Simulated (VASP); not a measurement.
# NbRu (P4/mmm) in VASP: further runs

Runs on NbRu. Level: PBEsol. Tasks: single point.

Program: VASP 6.6.1. These are calculated values, not measurements. Logs are shortened: lines on timing, memory, paths and dates and some standing lists are left out, and cuts for length are marked.

### 1 The cell of the first run

The structure is tetragonal, space group P4/mmm (No. 123). The conventional cell has a = 3.184 Å, b = 3.184 Å, c = 3.025 Å, α = 90.00°, β = 90.00°, γ = 90.00°. Nb (site symmetry 4/mmm) has 8 Ru at 2.71 Å and 6 Nb at 3.02 to 3.18 Å within 3.6 Å. Within 3.6 Å of Ru (site symmetry 4/mmm) lie 8 Nb at 2.71 Å and 6 Ru at 3.02 to 3.18 Å.

### 2 Single point, PBEsol (strain +0.000 along x and y, -0.050 along z)

File INCAR:

```
PREC = Accurate ; ENCUT = 520
EDIFF = 1E-6 ; ISMEAR = 0
SIGMA = 0.15 ; LREAL = F
LASPH = T ; NELM = 80
ALGO = Fast ; ISIF = 2
LWAVE = F ; LCHARG = F
GGA = PS ; NBANDS = 20
```

File KPOINTS:

```
regular mesh
0
Gamma
  16 16 16
```

File POSCAR:

```
NbRu
1.0
    3.1840000000      0.0000000000      0.0000000000
    0.0000000000      3.1840000000      0.0000000000
    0.0000000000      0.0000000000      3.0248000000
Nb Ru
1 1
Direct
    0.0000000000      0.0000000000      0.0000000000
    0.5000000000      0.5000000000      0.5000000000
```

Potentials or basis: VASP PAW PBE potentials, release 64 (Nb_sv, Ru_pv).

Started as:

```console
cat potpaw_PBE.64/Nb_sv/POTCAR potpaw_PBE.64/Ru_pv/POTCAR > POTCAR
mpirun -np 1 vasp_std > vasp.out
```

OUTCAR:

```text
PREC = Accurate
   ENCUT = 520
   EDIFF = 1E-6
   ISMEAR = 0
   LREAL = F
   LASPH = T
   NELM = 80
   ISIF = 2
   GGA = PS

 ion  position               nearest neighbor table
   1  0.000  0.000  0.000-   2 2.71   2 2.71   2 2.71   2 2.71   2 2.71   2 2.71   2 2.71   2 2.71

   2  0.500  0.500  0.500-   1 2.71   1 2.71   1 2.71   1 2.71   1 2.71   1 2.71   1 2.71   1 2.71

  LATTYP: Found a simple tetragonal cell.
 ALAT       =     3.1840000000
 C/A-ratio  =     0.9500000000

  Lattice vectors:

 A1 = (   3.1840000000,   0.0000000000,   0.0000000000)
 A2 = (   0.0000000000,   3.1840000000,   0.0000000000)
 A3 = (   0.0000000000,   0.0000000000,   3.0248000000)

Analysis of symmetry for initial positions (statically):
=====================================================================
 Subroutine PRICEL returns:
 Original cell was already a primitive cell.

 Routine SETGRP: Setting up the symmetry group for a
 simple tetragonal supercell.

 Subroutine GETGRP returns: Found 16 space group operations
 (whereof 16 operations were pure point group operations)
 out of a pool of 16 trial point group operations.

The static configuration has the point symmetry D_4h.

Analysis of symmetry for dynamics (positions and initial velocities):
=====================================================================
 Subroutine PRICEL returns:
 Original cell was already a primitive cell.

 Routine SETGRP: Setting up the symmetry group for a
 simple tetragonal supercell.

 Subroutine GETGRP returns: Found 16 space group operations
 (whereof 16 operations were pure point group operations)
 out of a pool of 16 trial point group operations.

The dynamic configuration has the point symmetry D_4h.

 Subroutine INISYM returns: Found 16 space group operations
 (whereof 16 operations are pure point group operations),
 and found     1 'primitive' translations

----------------------------------------------------------------------------------------

                                     Primitive cell

  volume of cell :      30.6650

  direct lattice vectors                    reciprocal lattice vectors
     3.184000000  0.000000000  0.000000000     0.314070352  0.000000000  0.000000000
     0.000000000  3.184000000  0.000000000     0.000000000  0.314070352  0.000000000
     0.000000000  0.000000000  3.024800000     0.000000000  0.000000000  0.330600370

  length of vectors
     3.184000000  3.184000000  3.024800000     0.314070352  0.314070352  0.330600370

  position of ions in fractional coordinates (direct lattice)
     0.000000000  0.000000000  0.000000000
     0.500000000  0.500000000  0.500000000

  ion indices of the primitive-cell ions
   primitive index   ion index
                 1           1
                 2           2

----------------------------------------------------------------------------------------

 KPOINTS: regular mesh

Automatic generation of k-mesh.
 Grid dimensions read from file:
 generate k-points for:   16   16   16

 Generating k-lattice:

  Cartesian coordinates                     Fractional coordinates (reciprocal lattice)
     0.019629397  0.000000000  0.000000000     0.062500000  0.000000000  0.000000000
     0.000000000  0.019629397  0.000000000     0.000000000  0.062500000  0.000000000
     0.000000000  0.000000000  0.020662523     0.000000000  0.000000000  0.062500000

  Length of vectors
     0.019629397  0.019629397  0.020662523

  Shift w.r.t. Gamma in fractional coordinates (k-lattice)
     0.000000000  0.000000000  0.000000000

 Subroutine IBZKPT returns following result:
 ===========================================

 Found    405 irreducible k-points:

 Following reciprocal coordinates:
            Coordinates               Weight
  0.000000  0.000000  0.000000      1.000000
  0.062500  0.000000  0.000000      4.000000
  0.125000  0.000000  0.000000      4.000000
  0.187500  0.000000  0.000000      4.000000
  0.250000  0.000000  0.000000      4.000000
  0.312500  0.000000  0.000000      4.000000
[... 16 lines left out ...]
  0.437500  0.125000  0.000000      8.000000
  0.500000  0.125000  0.000000      4.000000
 [... further k-points ...]
   k-points           NKPTS =    405   k-points in BZ     NKDIM =    405   number of bands    NBANDS=     20
   number of dos      NEDOS =    301   number of ions     NIONS =      2
   total plane-waves  NPLWV =  13824
   dimension x,y,z NGX =    24 NGY =   24 NGZ =   24
   dimension x,y,z NGXF=    48 NGYF=   48 NGZF=   48
   ions per type =               1   1
   NGX,Y,Z   is equivalent  to a cutoff of  12.53, 12.53, 13.19 a.u.
   NGXF,Y,Z  is equivalent  to a cutoff of  25.06, 25.06, 26.38 a.u.
 SYSTEM =  unknown system
   PREC   = accura    normal or accurate (medium, high low for compatibility)
   ISTART =      0    job   : 0-new  1-cont  2-samecut
   ICHARG =      2    charge: 1-file 2-atom 10-const
   ISPIN  =      1    spin polarized calculation?
   LNONCOLLINEAR =      F non collinear calculations
   LSORBIT =      F    spin-orbit coupling
   LASPH  =      T    aspherical Exc in radial PAW
   ENCUT  =  520.0 eV  38.22 Ry    6.18 a.u.   5.92  5.92  5.62*2*pi/ulx,y,z
   NELM   =     80;   NELMIN=  2; NELMDL= -5     # of ELM steps
   EDIFF  = 0.1E-05   stopping-criterion for ELM
   LREAL  =      F    real-space projection
   EDIFFG = 0.1E-04   stopping-criterion for IOM
   NSW    =      0    number of steps for IOM
   IBRION =     -1    ionic relax: 0-MD 1-quasi-New 2-CG
   NFREE  =      0    steps in history (QN), initial steepest desc. (CG)
   ISIF   =      2    stress and relaxation
   ISYM   =      2    0-nonsym 1-usesym 2-fastsym
   POTIM  = 0.5000    time-step for ionic-motion
   TEBEG  =    0.0;   TEEND  =   0.0 temperature during run
   PSTRESS=    0.0 pullay stress
   NELECT =      27.0000    total number of electrons
   NUPDOWN=      -1.0000    fix difference up-down
   EMIN   =  10.00;   EMAX   =-10.00  energy-range for DOS
   EFERMI =   0.00;   METHOD = LEGACY
   ISMEAR =     0;   SIGMA  =   0.15  broadening in eV -4-tet -1-fermi 0-gaus
   EFERMI_NEDOS =   21; number of points for ismear=-14 and -15
   IALGO  =     68    algorithm
   IMIX   =      4    mixing-type and parameters
     AMIX     =   0.40;   BMIX     =  1.00
     AMIX_MAG =   1.60;   BMIX_MAG =  1.00
  volume/ion in A,a.u.               =      15.33       103.47
  Fermi-wavevector in a.u.,A,eV,Ry     =   1.569092  2.965154 33.498233  2.462051
  Thomas-Fermi vector in A             =   2.671026
   LORBIT       =      0    0 simple, 1 ext, 2 COOP (PROOUT), +10 PAW based schemes
   GGA     = PS    functional components
   LHFCALC =     F    Hartree Fock is set to
   AEXX    =    0.0000 exact exchange contribution
   IVDW    =     0    specifies the selected vdW correction
   LEPSILON=     F    determine dielectric tensor
   LRPA    =     F    only Hartree local field effects (RPA)
 non-spin polarized calculation
 RMM-DIIS sequential band-by-band and
 Gauss-broadening in eV      SIGMA  =   0.15
  energy-cutoff  :      520.00
  volume of cell :       30.66
 maximum number of plane-waves:       856
 NGX is ok and might be reduce to    24
   NGX = 11   NGY = 11   NGZ = 11

 number of electron      27.0000002 magnetization

 Free energy of the ion-electron system (eV)
  ---------------------------------------------------
  ext. energy  EPLUGINS =         0.00000000
  ---------------------------------------------------
  free energy    TOTEN  =       -21.44942557 eV

  energy without entropy =      -21.41741086  energy(sigma->0) =      -21.43341822

 E-fermi :  12.9659     XC(G=0): -13.5217

 val. band max:       12.9647381079   @ k =   0.5000   0.0625   0.3750
 cond. band min:      12.9667185474   @ k =   0.2500   0.0625   0.4375
 fundamental gap:      0.0019804395
 Fermi energy:        12.9659344776

 k-point     1 :       0.0000    0.0000    0.0000
  band No.  band energies     occupation
      1     -42.4269      2.00000
      2     -30.0826      2.00000
      3     -30.0826      2.00000
      4     -30.0184      2.00000
      5     -18.3340      2.00000
      6     -18.3340      2.00000
[... 12 lines left out ...]
     19      21.1972      0.00000
     20      21.1972      0.00000

 k-point     2 :       0.0625    0.0000    0.0000
  band No.  band energies     occupation
      1     -42.4260      2.00000
      2     -30.0857      2.00000
      3     -30.0820      2.00000
      4     -30.0178      2.00000
      5     -18.3502      2.00000
      6     -18.3342      2.00000
[... 12 lines left out ...]
     19      20.9512      0.00000
     20      21.5636      0.00000

 k-point     3 :       0.1250    0.0000    0.0000
  band No.  band energies     occupation
      1     -42.4234      2.00000
      2     -30.0944      2.00000
      3     -30.0801      2.00000
      4     -30.0162      2.00000
      5     -18.3963      2.00000
      6     -18.3348      2.00000
[... 12 lines left out ...]
     19      20.3020      0.00000
     20      22.4724      0.00000

 k-point     4 :       0.1875    0.0000    0.0000
  band No.  band energies     occupation
      1     -42.4196      2.00000
      2     -30.1074      2.00000
      3     -30.0772      2.00000
      4     -30.0137      2.00000
      5     -18.4646      2.00000
      6     -18.3357      2.00000
[... 12 lines left out ...]
     19      19.4372      0.00000
     20      23.6631      0.00000

 k-point     5 :       0.2500    0.0000    0.0000
  band No.  band energies     occupation
      1     -42.4150      2.00000
      2     -30.1226      2.00000
      3     -30.0739      2.00000
      4     -30.0109      2.00000
      5     -18.5442      2.00000
      6     -18.3367      2.00000
[... 12 lines left out ...]
     19      18.5423      0.00000
     20      24.9957      0.00000
[... 353 lines left out ...]
      6     -18.3863      2.00000
[... 12 lines left out ...]
     19      18.3468      0.00000
     20      24.9493      0.00000

 k-point    22 :       0.3750    0.1250    0.0000
  band No.  band energies     occupation
      1     -42.4015      2.00000
      2     -30.1537      2.00000
      3     -30.0844      2.00000
      4     -30.0041      2.00000
      5     -18.6755      2.00000
      6     -18.3851      2.00000
[... 12 lines left out ...]
     19      17.6282      0.00000
     20      25.7884      0.00000

 k-point    23 :       0.4375    0.1250    0.0000
  band No.  band energies     occupation
      1     -42.3987      2.00000
      2     -30.1627      2.00000
      3     -30.0835      2.00000
      4     -30.0026      2.00000
      5     -18.7169      2.00000
      6     -18.3843      2.00000
[... 12 lines left out ...]
     19      17.2094      0.00000
     20      26.1693      0.00000

 k-point    24 :       0.5000    0.1250    0.0000
  band No.  band energies     occupation
      1     -42.3977      2.00000
      2     -30.1658      2.00000
      3     -30.0832      2.00000
      4     -30.0020      2.00000
      5     -18.7314      2.00000
      6     -18.3840      2.00000
[... 12 lines left out ...]
     19      17.0815      0.00000
     20      26.7812      0.00000

 [... further k-points ...]

------------------------ aborting loop because EDIFF is reached ----------------------------------------

  FORCE on cell =-STRESS in cart. coord.  units (eV):
  Direction    XX          YY          ZZ          XY          YZ          ZX
  --------------------------------------------------------------------------------------
  -------------------------------------------------------------------------------------
  Total        0.5031017      0.5031017      0.2343093      0.0000000     -0.0000000      0.0000000
  in kB       26.2859449     26.2859449     12.2421413      0.0000000     -0.0000000      0.0000000
  external PRESSURE =      21.6046770 kB  Pullay stress =       0.0000000 kB

 VOLUME and BASIS-vectors are now :
 -----------------------------------------------------------------------------
  energy-cutoff  :      520.00
  volume of cell :       30.66
      direct lattice vectors                 reciprocal lattice vectors
     3.184000000  0.000000000  0.000000000     0.314070352  0.000000000  0.000000000
     0.000000000  3.184000000  0.000000000     0.000000000  0.314070352  0.000000000
     0.000000000  0.000000000  3.024800000     0.000000000  0.000000000  0.330600370

 POSITION                                       TOTAL-FORCE (eV/Angst)
 -----------------------------------------------------------------------------------
      0.00000      0.00000      0.00000         0.000000      0.000000      0.000000
      1.59200      1.59200      1.51240         0.000000      0.000000      0.000000
 -----------------------------------------------------------------------------------
    total drift:                                0.000000      0.000000     -0.000000

  FREE ENERGIE OF THE ION-ELECTRON SYSTEM (eV)
  ---------------------------------------------------
  free  energy   TOTEN  =       -21.4494255692 eV

  energy  without entropy=      -21.4174108615  energy(sigma->0) =      -21.43341822
```

Run time: 97 s. Hardware: 1 thread of Intel Xeon 6975P-C (Granite Rapids), shared host; peak memory 0.33 GiB.

What came out:

- Free energy: -21.4494 eV
- Pressure: 2.2 GPa
- Band gap on the k mesh: zero (an odd number of electrons rules out a gap without spin polarisation)

Stress tensor (GPa, compression positive):
```
2.63 0.00 0.00
0.00 2.63 0.00
0.00 0.00 1.22
```

Caveat: the cell differs from its parent crystal (strain +0.000 along x and y, -0.050 along z); the PAW data sets were made with another functional, which shifts forces and pressure a little.

### 3 Single point, PBEsol (strain -0.025 along x and y, +0.000 along z)

File INCAR:

```
PREC = Accurate
ENCUT = 520
EDIFF = 1E-6
ISMEAR = 0
SIGMA = 0.15
LREAL = F
LASPH = T
NELM = 80
ALGO = Fast
ISIF = 2
LWAVE = F
LCHARG = F
GGA = PS
NBANDS = 20
```

KPOINTS is that of step 2.

File POSCAR:

```
NbRu
1.0
    3.1044000000      0.0000000000      0.0000000000
    0.0000000000      3.1044000000      0.0000000000
    0.0000000000      0.0000000000      3.1840000000
Nb Ru
1 1
Direct
    0.0000000000      0.0000000000      0.0000000000
    0.5000000000      0.5000000000      0.5000000000
```

Potentials or basis: VASP PAW PBE potentials, release 64 (Nb_sv, Ru_pv).

Started as:

```console
cat potpaw_PBE.64/Nb_sv/POTCAR potpaw_PBE.64/Ru_pv/POTCAR > POTCAR
mpirun -np 1 vasp_std > vasp.out
```

Wall time 1.8 min (1 thread of Intel Xeon 6975P-C (Granite Rapids), shared host); peak memory 0.33 GiB.

The run converged. Its results:

| Item | Value |
| --- | --- |
| Free energy | -21.4443 eV |
| Pressure | 1.9 GPa |
| Band gap on the k mesh | zero (an odd number of electrons rules out a gap without spin polarisation) |

Stress tensor (GPa, compression positive):
```
0.53 0.00 0.00
0.00 0.53 0.00
0.00 0.00 4.70
```

Levels at points of the mesh, in eV from the Fermi level:
| k point | band 9 | band 10 | band 11 | band 12 | band 13 | band 14 | band 15 | band 16 | band 17 | band 18 |
| --- | --- | --- | --- | --- | --- | --- | --- | --- | --- | --- |
| (0.00, 0.00, 0.00) | -6.06 | -6.01 | -2.47 | -2.47 | -2.24 | 0.70 | 1.06 | 3.61 | 3.67 | 3.67 |
| (0.50, 0.00, 0.00) | -4.16 | -3.96 | -2.47 | -2.40 | -2.27 | -1.37 | -0.47 | -0.21 | 1.27 | 1.77 |
| (0.50, 0.50, 0.00) | -5.84 | -4.33 | -4.33 | -0.16 | 0.34 | 1.30 | 1.30 | 1.70 | 3.58 | 4.07 |
| (0.00, 0.00, 0.50) | -4.30 | -4.05 | -2.59 | -2.21 | -2.21 | -1.27 | -0.13 | -0.13 | 0.85 | 1.91 |
| (0.50, 0.00, 0.50) | -5.80 | -4.06 | -4.05 | -0.35 | 0.10 | 1.08 | 1.13 | 1.29 | 3.39 | 4.00 |
| (0.50, 0.50, 0.50) | -3.52 | -3.52 | -3.12 | -2.96 | -2.96 | -0.22 | -0.09 | 3.48 | 3.71 | 7.33 |

Caveat: the cell differs from its parent crystal (strain -0.025 along x and y, +0.000 along z); the PAW data sets were made with another functional, which shifts forces and pressure a little.

### 4 Single point, PBEsol (strain +0.000 along x and y, -0.025 along z)

File INCAR:

```
SYSTEM = NbRu
PREC = Accurate
ENCUT = 520
EDIFF = 1E-6
ISMEAR = 0
SIGMA = 0.15
LREAL = .False.
LASPH = .True.
NELM = 100
ALGO = Fast
ISIF = 2
LWAVE = .False.
LCHARG = .False.
GGA = PS
NBANDS = 20
```

File KPOINTS:

```
regular mesh
0
Gamma
  16 16 16
  0 0 0
```

File POSCAR:

```
NbRu
1.0
    3.1840000000      0.0000000000      0.0000000000
    0.0000000000      3.1840000000      0.0000000000
    0.0000000000      0.0000000000      3.1044000000
Nb Ru
1 1
Direct
    0.0000000000      0.0000000000      0.0000000000
    0.5000000000      0.5000000000      0.5000000000
```

Started as:

```console
cat potpaw_PBE.64/Nb_sv/POTCAR potpaw_PBE.64/Ru_pv/POTCAR > POTCAR
mpirun -np 1 vasp_std > vasp.out
```

Wall time 1.8 min (1 thread of Intel Xeon 6975P-C (Granite Rapids), shared host); peak memory 0.34 GiB.

It converged, with:

| Item | Value |
| --- | --- |
| Free energy | -21.4368 eV |
| Pressure | -4.3 GPa |
| Band gap on the k mesh | zero (an odd number of electrons rules out a gap without spin polarisation) |

Stress tensor (GPa, compression positive):
```
-3.52  0.00  0.00
 0.00 -3.52  0.00
 0.00  0.00 -6.00
```

Levels at points of the mesh, in eV from the Fermi level:
| k point | band 11 | band 12 | band 13 | band 14 | band 15 | band 16 |
| --- | --- | --- | --- | --- | --- | --- |
| (0.00, 0.00, 0.00) | -2.46 | -2.23 | -2.23 | 0.69 | 1.03 | 3.51 |
| (0.50, 0.00, 0.00) | -2.44 | -2.25 | -2.10 | -1.25 | -0.30 | -0.04 |
| (0.50, 0.50, 0.00) | -3.82 | -0.32 | -0.09 | 0.97 | 0.97 | 1.13 |
| (0.00, 0.00, 0.50) | -2.32 | -2.30 | -2.30 | -1.35 | -0.39 | -0.39 |
| (0.50, 0.00, 0.50) | -4.09 | -0.25 | 0.28 | 1.15 | 1.19 | 1.51 |
| (0.50, 0.50, 0.50) | -2.98 | -2.98 | -2.82 | -0.22 | -0.09 | 3.37 |

Caveat: the cell differs from its parent crystal (strain +0.000 along x and y, -0.025 along z); the cell stands under tension; the PAW data sets were made with another functional, which shifts forces and pressure a little.

### 5 Single point, PBEsol (strain -0.025 along x and y, +0.025 along z)

INCAR is that of step 4.

KPOINTS is that of step 4.

File POSCAR:

```
NbRu
1.0
    3.1044000000      0.0000000000      0.0000000000
    0.0000000000      3.1044000000      0.0000000000
    0.0000000000      0.0000000000      3.2636000000
Nb Ru
1 1
Direct
    0.0000000000      0.0000000000      0.0000000000
    0.5000000000      0.5000000000      0.5000000000
```

Started as:

```console
cat potpaw_PBE.64/Nb_sv/POTCAR potpaw_PBE.64/Ru_pv/POTCAR > POTCAR
mpirun -np 1 vasp_std > vasp.out
```

Run time: 1.8 min. Hardware: 1 thread of Intel Xeon 6975P-C (Granite Rapids), shared host; peak memory 0.35 GiB.

The run converged. Its results:

```
Free energy            : -21.4553 eV
Pressure               : -4.3 GPa
Band gap on the k mesh : zero (an odd number of electrons rules out a gap without spin polarisation)
```

Stress tensor (GPa, compression positive):
```
-6.11  0.00  0.00
 0.00 -6.11  0.00
 0.00  0.00 -0.61
```

Levels at points of the mesh, in eV from the Fermi level:
```tsv
k point	band 10	band 11	band 12	band 13	band 14	band 15	band 16	band 17
(0.00, 0.00, 0.00)	-5.74	-2.39	-2.39	-1.97	0.55	1.21	3.51	3.60
(0.50, 0.00, 0.00)	-3.72	-2.38	-2.29	-2.12	-1.29	-0.59	-0.09	1.38
(0.50, 0.50, 0.00)	-4.30	-4.30	-0.03	0.55	1.40	1.40	1.93	3.64
(0.00, 0.00, 0.50)	-3.90	-2.51	-2.01	-2.01	-1.10	0.06	0.06	0.59
(0.50, 0.00, 0.50)	-3.79	-3.77	-0.48	0.19	0.99	1.08	1.12	3.29
(0.50, 0.50, 0.50)	-3.36	-3.09	-2.79	-2.79	-0.25	0.03	3.27	3.74
```

Caveat: the cell differs from its parent crystal (strain -0.025 along x and y, +0.025 along z); the cell stands under tension; the PAW data sets were made with another functional, which shifts forces and pressure a little.

### 6 Summary

| cell | gap on the mesh (eV) | pressure (GPa) |
| --- | --- | --- |
| a = 3.184, b = 3.184, c = 3.025 Å, 2 atoms | none | 2.2 |
| a = 3.104, b = 3.104, c = 3.184 Å, 2 atoms | none | 1.9 |
| a = 3.184, b = 3.184, c = 3.104 Å, 2 atoms | none | -4.3 |
| a = 3.104, b = 3.104, c = 3.264 Å, 2 atoms | none | -4.3 |

Alike in all rows: task single point; level PBEsol; potentials or basis VASP PAW PBE potentials, release 64 (Nb_sv, Ru_pv); no spin polarisation; k mesh 16 × 16 × 16; cutoff (eV) 520; smearing gaussian 0.15 eV.

Caveats: the PAW data sets were made with another functional, which shifts forces and pressure a little; the cell stands under tension (at least some runs).

Total energies depend on the potentials used, so only differences within one code and one set of settings carry meaning.
